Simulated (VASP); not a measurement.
Input:

BaZrO3 is taken in the cubic space group Pm-3m (No. 221), the cubic perovskite structure, Pearson symbol cP5. Lattice parameters: a = b = c = 4.2198 Å, α = β = γ = 90.00°. Ba on 1a has 12 O at 2.984 Å (cuboctahedral). Zr on 1b has 6 O at 2.110 Å (octahedral). O on 3c is surrounded by 2 Zr at 2.110 Å and 4 Ba at 2.984 Å (octahedral). (Neighbours: up to the widest gap in distance over summed covalent radii, below 1.35, at either atom; cation-cation and far metal-metal contacts left out.)

Calculation: PBE GGA with D3 dispersion (zero damping), VASP's PBE PAW potentials (set 64) (plane waves; VASP). Run with 520 eV cut-off, 5×5×5 Γ-centred mesh, Gaussian smearing of 0.050 eV, potentials Ba_sv Zr_sv O.

**Question.** Give the energy at these volumes per atom, relative to the lowest: 14.12, 14.57, 15.02, 15.47, 15.92 Å³.

**Answer.** 29.6, 7.2, 0.0, 5.8, 22.7 meV/atom. A third-order Birch-Murnaghan fit gives B0 = 153 GPa and B0′ = 4.4.

Measured: bulk modulus 189 GPa (computed value off by -19.0 %), as given by M. Sepliarsky et al., Physical Review B (2023), arXiv:2212.03924; a 4.191 Å (computed value off by +0.7 %), as given by Evaestov et al., (2010), arXiv:1010.1170. The calculation is for a static lattice, while the measured bulk modulus, a hold thermal and zero-point effects. These normally soften and expand a lattice, so they don't explain why the computed one is softer and larger than measured. Measured bulk moduli of BaZrO3 scatter widely, though, and this one is at the high end, so the gap in bulk modulus can't be put down to the functional alone.

The compound is BaZrO3 in the cubic perovskite structure. It was relaxed first.
